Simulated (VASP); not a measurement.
# Ti8Bi4O21 (a cell with a defect) (V_O hop (2.6 A)) in VASP: notebook

Runs on Ti8Bi4O21 (a cell with a defect) (V_O hop (2.6 A)). Level: PBEsol. Tasks: single point.

All numbers are computed with VASP 6.6.1; they aren't measurements. Logs are shortened: lines on timing, memory, paths and dates and some standing lists are left out, and cuts for length are marked.

## 1. The cell of the first run

The cell holds a defect, 33 atoms: a = 7.531 Å, b = 7.575 Å, c = 7.684 Å, α = 83.25°, β = 75.82°, γ = 75.61°.

## 2. Single point, PBEsol

INCAR

```
SYSTEM = Ti8Bi4O21
PREC     = Accurate       ! precision mode
ENCUT    = 520            ! plane-wave cutoff, eV
EDIFF    = 1E-6           ! SCF threshold, eV
ISMEAR   = 0              ! smearing method
SIGMA    = 0.01           ! smearing width, eV
LREAL    = Auto         
LASPH    = .TRUE.         ! aspherical terms in the spheres
NELM     = 100            ! most SCF steps
ALGO     = Normal         ! electronic algorithm
ISIF     = 2              ! what is computed and relaxed
LWAVE    = .FALSE.        ! write WAVECAR
LCHARG   = .FALSE.        ! write CHGCAR
GGA      = PS             ! functional
NBANDS   = 163            ! bands
NELECT   = 280.0
```

KPOINTS

```
Automatic mesh
0
Gamma
  1 1 1
  0.25 0.25 0.25
```

POSCAR

```
Ti8Bi4O21
1.0
    0.0000000000     -7.5311392200      0.0000000000
   -7.3371403700     -1.8827848000      0.0057285300
   -0.4549366300     -1.8827848000     -7.4358350600
Ti Bi O
8 4 21
Direct
    0.1784156515      0.7005744134      0.5228930215
    0.3154202450      0.2989422978      0.4685980084
    0.1791801961      0.0977776978      0.2327539689
    0.3099275359      0.9221012062      0.7987112727
    0.7187462310      0.6856418935      0.5085195798
    0.8161823884      0.2758470022      0.4692539802
    0.6732020749      0.0998860914      0.2219687751
    0.8470974915      0.8957809700      0.7925967239
    0.4371048011      0.3514452259      0.8603023350
    0.0532725478      0.6316432614      0.1335344826
    0.9142141982      0.3634437548      0.8624061651
    0.5431711500      0.6430926491      0.1382895085
    0.1278462530      0.3622534664      0.0408462772
    0.3523186283      0.6281227420      0.9581054666
    0.2467334095      0.8830420564      0.3700174238
    0.2884194666      0.1487134931      0.6847178385
    0.2388663068      0.5376085130      0.3337011494
    0.2930122957      0.4903160569      0.6404985791
    0.1093100845      0.8425203912      0.7489012812
    0.4017568163      0.1739740905      0.2400129375
    0.0781705304      0.2544802077      0.4467984793
    0.3039494848     -0.0171690955      0.0204887071
    0.6567361999      0.3612713133      0.0565126244
    0.8087903038      0.6593189462      0.9273343038
    0.6823579122      0.8692000084      0.3226592869
    0.7763771386      0.0904294671      0.6481019266
    0.8004148412      0.5164601276      0.3227868206
    0.7062078983      0.4525293664      0.6565299376
    0.5337387945      0.8098926389      0.6780988892
    0.9156045001      0.1239430404      0.2557796127
    0.9240405537      0.7237913056      0.5698015389
    0.5793933351      0.2704400077      0.4184598231
    0.7887644606      0.0203113740     -0.0107760117
```

Potentials or basis: VASP PAW PBE potentials, release 64 (Ti_sv, Bi_d, O).

The run is started by

```console
> cat potpaw_PBE.64/Ti_sv/POTCAR potpaw_PBE.64/Bi_d/POTCAR potpaw_PBE.64/O/POTCAR > POTCAR
> mpirun -np 1 vasp_std > vasp.out
```

OUTCAR:

```text
SYSTEM = Ti8Bi4O21
   PREC = Accurate
   ENCUT = 520
   EDIFF = 1E-6
   ISMEAR = 0
   LREAL = Auto
   LASPH = .TRUE.
   NELM = 100
   ISIF = 2
   GGA = PS
   NELECT = 280.0

 ion  position               nearest neighbor table
   1  0.178  0.701  0.523-  15 1.80  31 1.83  18 1.86  17 1.91  19 2.04
   2  0.315  0.299  0.469-  32 1.89  16 1.90  21 1.95  20 1.98  17 2.00  18 2.02
   3  0.179  0.098  0.233-  15 1.86  22 1.86  30 1.91  20 1.92  21 2.02  13 2.35
   4  0.310  0.922  0.799-  29 1.77  22 1.80  16 1.82  19 1.89  14 2.40
   5  0.719  0.686  0.509-  29 1.81  31 1.82  25 1.89  27 1.91  28 1.99  10 3.32
   6  0.816  0.276  0.469-  26 1.87  21 1.91  32 1.93  28 1.97  30 2.00  27 2.02
   7  0.673  0.100  0.222-  25 1.82  33 1.88  20 1.96  30 1.96  32 1.98  23 2.22
   8  0.847  0.896  0.793-  33 1.78  26 1.79  19 1.87  24 2.01  31 2.15
   9  0.437  0.351  0.860-  14 2.20  18 2.25  13 2.39  28 2.47  23 2.51  16 2.74  10 3.51  12 3.59
                            11 3.62  11 3.91
  10  0.053  0.632  0.134-  13 2.14  17 2.26  14 2.32  27 2.38  24 2.67   5 3.32   9 3.51  11 3.56
                            12 3.72  12 3.81
  11  0.914  0.363  0.862-  23 2.14  24 2.26  13 2.35  28 2.42  12 3.46  10 3.56   9 3.62   9 3.91

  12  0.543  0.643  0.138-  23 2.20  14 2.26  24 2.27  27 2.60  17 2.66  25 2.87  15 2.87  22 2.94
                            11 3.46   9 3.59  10 3.72  10 3.81
  13  0.128  0.362  0.041-  10 2.14   3 2.35  11 2.35   9 2.39
  14  0.352  0.628  0.958-   9 2.20  12 2.26  10 2.32   4 2.40
  15  0.247  0.883  0.370-   1 1.80   3 1.86  12 2.87
  16  0.288  0.149  0.685-   4 1.82   2 1.90   9 2.74
  17  0.239  0.538  0.334-   1 1.91   2 2.00  10 2.26  12 2.66
  18  0.293  0.490  0.640-   1 1.86   2 2.02   9 2.25
  19  0.109  0.843  0.749-   8 1.87   4 1.89   1 2.04
  20  0.402  0.174  0.240-   3 1.92   7 1.96   2 1.98
  21  0.078  0.254  0.447-   6 1.91   2 1.95   3 2.02
  22  0.304  0.983  0.020-   4 1.80   3 1.86  12 2.94
  23  0.657  0.361  0.057-  11 2.14  12 2.20   7 2.22   9 2.51
  24  0.809  0.659  0.927-   8 2.01  11 2.26  12 2.27  10 2.67
  25  0.682  0.869  0.323-   7 1.82   5 1.89  12 2.87
  26  0.776  0.090  0.648-   8 1.79   6 1.87
  27  0.800  0.516  0.323-   5 1.91   6 2.02  10 2.38  12 2.60
  28  0.706  0.453  0.657-   6 1.97   5 1.99  11 2.42   9 2.47
  29  0.534  0.810  0.678-   4 1.77   5 1.81
  30  0.916  0.124  0.256-   3 1.91   7 1.96   6 2.00
  31  0.924  0.724  0.570-   5 1.82   1 1.83   8 2.15
  32  0.579  0.270  0.418-   2 1.89   6 1.93   7 1.98
  33  0.789  0.020  0.989-   8 1.78   7 1.88

  Warning from LATTYP: Got some problem with cell dimensions!
  Tried to take original basis but could not verify dimensions!
  LATTYP: Found a triclinic cell.
 ALAT       =     7.6839761179
 B/A-ratio  =     1.3191286402
 C/A-ratio  =     1.4844198406
 COS(alpha) =     0.0144007449
 COS(beta)  =     0.5899252443
 COS(gamma) =     0.6702526958

  Lattice vectors:

 A1 = (   0.4549366300,   1.8827848000,   7.4358350600)
 A2 = (  -6.8822037400,   0.0000000000,   7.4415635900)
 A3 = (   7.7920770000,  -3.7655696200,   7.4301065300)

Analysis of symmetry for initial positions (statically):
=====================================================================
 Subroutine PRICEL returns:
 Original cell was already a primitive cell.

 Routine SETGRP: Setting up the symmetry group for a
 triclinic supercell.

 Subroutine GETGRP returns: Found  1 space group operations
 (whereof  1 operations were pure point group operations)
 out of a pool of  2 trial point group operations.

The static configuration has the point symmetry C_1 .

Analysis of symmetry for dynamics (positions and initial velocities):
=====================================================================
 Subroutine PRICEL returns:
 Original cell was already a primitive cell.

 Routine SETGRP: Setting up the symmetry group for a
 triclinic supercell.

 Subroutine GETGRP returns: Found  1 space group operations
 (whereof  1 operations were pure point group operations)
 out of a pool of  2 trial point group operations.

The dynamic configuration has the point symmetry C_1 .

 Subroutine INISYM returns: Found  1 space group operations
 (whereof  1 operations are pure point group operations),
 and found     1 'primitive' translations

----------------------------------------------------------------------------------------

                                     Primitive cell

  volume of cell :     410.9018

  direct lattice vectors                    reciprocal lattice vectors
     0.000000000 -7.531139220  0.000000000     0.034097841 -0.132782036  0.031534810
    -7.337140370 -1.882784800  0.005728530    -0.136286371  0.000000000  0.008338225
    -0.454936630 -1.882784800 -7.435835060    -0.000104994  0.000000000 -0.134477463

  length of vectors
     7.531139220  7.574862390  7.683976118     0.140670452  0.136541206  0.134477504

  position of ions in fractional coordinates (direct lattice)
     0.178415652  0.700574413  0.522893022
     0.315420245  0.298942298  0.468598008
     0.179180196  0.097777698  0.232753969
     0.309927536  0.922101206  0.798711273
     0.718746231  0.685641893  0.508519580
     0.816182388  0.275847002  0.469253980
[... 25 lines left out ...]
     0.579393335  0.270440008  0.418459823
     0.788764461  0.020311374  0.989223988

  ion indices of the primitive-cell ions
   primitive index   ion index
                 1           1
                 2           2
                 3           3
                 4           4
                 5           5
                 6           6
[... 25 lines left out ...]
                32          32
                33          33

----------------------------------------------------------------------------------------

 KPOINTS: Automatic mesh

Automatic generation of k-mesh.
 Grid dimensions read from file:
 generate k-points for:    1    1    1

 Generating k-lattice:

  Cartesian coordinates                     Fractional coordinates (reciprocal lattice)
     0.034097841 -0.132782036  0.031534810     1.000000000 -0.000000000 -0.000000000
    -0.136286371  0.000000000  0.008338225     0.000000000  1.000000000 -0.000000000
    -0.000104994  0.000000000 -0.134477463     0.000000000 -0.000000000  1.000000000

  Length of vectors
     0.140670452  0.136541206  0.134477504

  Shift w.r.t. Gamma in fractional coordinates (k-lattice)
     0.250000000  0.250000000  0.250000000

 Subroutine IBZKPT returns following result:
 ===========================================

 Found      1 irreducible k-points:

 Following reciprocal coordinates:
            Coordinates               Weight
  0.250000  0.250000  0.250000      2.000000
   k-points           NKPTS =      1   k-points in BZ     NKDIM =      1   number of bands    NBANDS=    163
   number of dos      NEDOS =    301   number of ions     NIONS =     33
   total plane-waves  NPLWV = 188160
   dimension x,y,z NGX =    56 NGY =   56 NGZ =   60
   dimension x,y,z NGXF=   112 NGYF=  112 NGZF=  120
   ions per type =               8   4  21
   NGX,Y,Z   is equivalent  to a cutoff of  12.36, 12.29, 12.98 a.u.
   NGXF,Y,Z  is equivalent  to a cutoff of  24.72, 24.58, 25.96 a.u.
 SYSTEM =  Ti8Bi4O21
   PREC   = accura    normal or accurate (medium, high low for compatibility)
   ISTART =      0    job   : 0-new  1-cont  2-samecut
   ICHARG =      2    charge: 1-file 2-atom 10-const
   ISPIN  =      1    spin polarized calculation?
   LNONCOLLINEAR =      F non collinear calculations
   LSORBIT =      F    spin-orbit coupling
   LASPH  =      T    aspherical Exc in radial PAW
   ENCUT  =  520.0 eV  38.22 Ry    6.18 a.u.  14.00 14.08 14.29*2*pi/ulx,y,z
   NELM   =    100;   NELMIN=  2; NELMDL= -5     # of ELM steps
   EDIFF  = 0.1E-05   stopping-criterion for ELM
   LREAL  =      T    real-space projection
   EDIFFG = 0.1E-04   stopping-criterion for IOM
   NSW    =      0    number of steps for IOM
   IBRION =     -1    ionic relax: 0-MD 1-quasi-New 2-CG
   NFREE  =      0    steps in history (QN), initial steepest desc. (CG)
   ISIF   =      2    stress and relaxation
   ISYM   =      2    0-nonsym 1-usesym 2-fastsym
   POTIM  = 0.5000    time-step for ionic-motion
   TEBEG  =    0.0;   TEEND  =   0.0 temperature during run
   PSTRESS=    0.0 pullay stress
   NELECT =     280.0000    total number of electrons
   NUPDOWN=      -1.0000    fix difference up-down
   EMIN   =  10.00;   EMAX   =-10.00  energy-range for DOS
   EFERMI =   0.00;   METHOD = LEGACY
   ISMEAR =     0;   SIGMA  =   0.01  broadening in eV -4-tet -1-fermi 0-gaus
   EFERMI_NEDOS =   21; number of points for ismear=-14 and -15
   IALGO  =     38    algorithm
   IMIX   =      4    mixing-type and parameters
     AMIX     =   0.40;   BMIX     =  1.00
     AMIX_MAG =   1.60;   BMIX_MAG =  1.00
  volume/ion in A,a.u.               =      12.45        84.03
  Fermi-wavevector in a.u.,A,eV,Ry     =   1.440616  2.722369 28.237176  2.075374
  Thomas-Fermi vector in A             =   2.559340
   LORBIT       =      0    0 simple, 1 ext, 2 COOP (PROOUT), +10 PAW based schemes
   GGA     = PS    functional components
   LHFCALC =     F    Hartree Fock is set to
   AEXX    =    0.0000 exact exchange contribution
   IVDW    =     0    specifies the selected vdW correction
   LEPSILON=     F    determine dielectric tensor
   LRPA    =     F    only Hartree local field effects (RPA)
 non-spin polarized calculation
 Gauss-broadening in eV      SIGMA  =   0.01
  energy-cutoff  :      520.00
  volume of cell :      410.90
 maximum number of plane-waves:     11075
 NGX is ok and might be reduce to    56
   NGX = 27   NGY = 29   NGZ = 29

 number of electron     279.9999995 magnetization

 Free energy of the ion-electron system (eV)
  ---------------------------------------------------
  ext. energy  EPLUGINS =         0.00000000
  ---------------------------------------------------
  free energy    TOTEN  =      -290.20139141 eV

  energy without entropy =     -290.20139141  energy(sigma->0) =     -290.20139141

 E-fermi :   4.6135     XC(G=0): -11.1285

 val. band max:        4.4858559698   @ k =   0.2500   0.2500   0.2500
 cond. band min:       7.2252074065   @ k =   0.2500   0.2500   0.2500
 fundamental gap:      2.7393514367
 Fermi energy:         4.6134741613

 k-point     1 :       0.2500    0.2500    0.2500
  band No.  band energies     occupation
      1     -51.4843      2.00000
      2     -51.4610      2.00000
      3     -51.4352      2.00000
      4     -51.3575      2.00000
      5     -51.3052      2.00000
      6     -51.2907      2.00000
[... 144 lines left out ...]
    151       8.1810      0.00000
    152       8.2558      0.00000
 [bands above 152 left out]

------------------------ aborting loop because EDIFF is reached ----------------------------------------

  FORCE on cell =-STRESS in cart. coord.  units (eV):
  Direction    XX          YY          ZZ          XY          YZ          ZX
  --------------------------------------------------------------------------------------
  -------------------------------------------------------------------------------------
  Total      -21.4255385    -13.7057439     -9.8787888      2.4566863      0.6117648      6.8698580
  in kB      -83.5418970    -53.4410764    -38.5191139      9.5790466      2.3853771     26.7867700
  external PRESSURE =     -58.5006958 kB  Pullay stress =       0.0000000 kB

 VOLUME and BASIS-vectors are now :
 -----------------------------------------------------------------------------
  energy-cutoff  :      520.00
  volume of cell :      410.90
      direct lattice vectors                 reciprocal lattice vectors
     0.000000000 -7.531139220  0.000000000     0.034097841 -0.132782036  0.031534810
    -7.337140370 -1.882784800  0.005728530    -0.136286371  0.000000000  0.008338225
    -0.454936630 -1.882784800 -7.435835060    -0.000104994  0.000000000 -0.134477463

 POSITION                                       TOTAL-FORCE (eV/Angst)
 -----------------------------------------------------------------------------------
     -5.37810     -3.64720     -3.88413         0.003656     -0.014126     -0.007661
     -2.40656     -3.82059     -3.48270         0.002009      0.027997     -0.002911
     -0.82330     -1.97175     -1.73016        -0.041840      0.036446      0.019600
     -7.12895     -5.57403     -5.93380         0.051113      0.070819     -0.027190
     -5.26200     -7.66133     -3.77734         0.022271      0.047500     -0.008262
     -2.23741     -7.54965     -3.48772        -0.027043      0.031642      0.014115
[... 25 lines left out ...]
     -2.17463     -5.66054     -3.11005        -0.009985     -0.016052     -0.005607
     -0.59906     -7.84103     -7.35559         0.005205      0.004851     -0.043099
 -----------------------------------------------------------------------------------
    total drift:                               -0.018404     -0.033092     -0.031533

  FREE ENERGIE OF THE ION-ELECTRON SYSTEM (eV)
  ---------------------------------------------------
  free  energy   TOTEN  =      -290.2013914118 eV

  energy  without entropy=     -290.2013914118  energy(sigma->0) =     -290.20139141
```

It took 2.9 min on 1 thread of Intel Xeon Platinum 8488C (Sapphire Rapids), shared host; peak memory 0.45 GiB.

Results:

```
Free energy   : -290.2014 eV
Largest force : 0.266 eV/Å
```

Forces on the atoms (eV/Å):
```
Ti   0.004 -0.014 -0.008
Ti   0.002  0.028 -0.003
Ti  -0.042  0.036  0.020
Ti   0.051  0.071 -0.027
Ti   0.022  0.048 -0.008
Ti  -0.027  0.032  0.014
Ti  -0.057  0.003  0.033
Ti   0.112  0.048  0.008
Bi   0.058 -0.053  0.019
Bi  -0.068  0.067  0.010
Bi   0.030 -0.011  0.043
Bi  -0.009 -0.017 -0.025
O    0.042  0.014  0.003
O   -0.018  0.012  0.033
O   -0.010 -0.082  0.004
O   -0.057  0.018 -0.001
O    0.003 -0.008  0.056
O    0.017 -0.044 -0.027
O    0.016 -0.017  0.018
O   -0.005  0.004  0.036
O   -0.033 -0.031 -0.006
O   -0.012  0.007 -0.047
O    0.041  0.026 -0.008
O    0.027 -0.042  0.003
O    0.042  0.061 -0.017
O   -0.069  0.008  0.020
O    0.009  0.013  0.049
O   -0.014  0.036 -0.038
O   -0.083 -0.223 -0.119
O    0.034  0.022  0.003
O   -0.002 -0.001  0.012
O   -0.010 -0.016 -0.006
O    0.005  0.005 -0.043
```

Caveat: the k points lie up to 0.88 Å⁻¹ apart; the cell carries a net charge on a neutralising background, which shifts energy and pressure; the cell is charged against a uniform background, so pressure and absolute levels hang on convention; the PAW data sets were made with another functional, which shifts forces and pressure a little; spin-orbit coupling is left out, which moves the levels of the heavy elements.

[end of part 1 of 3]
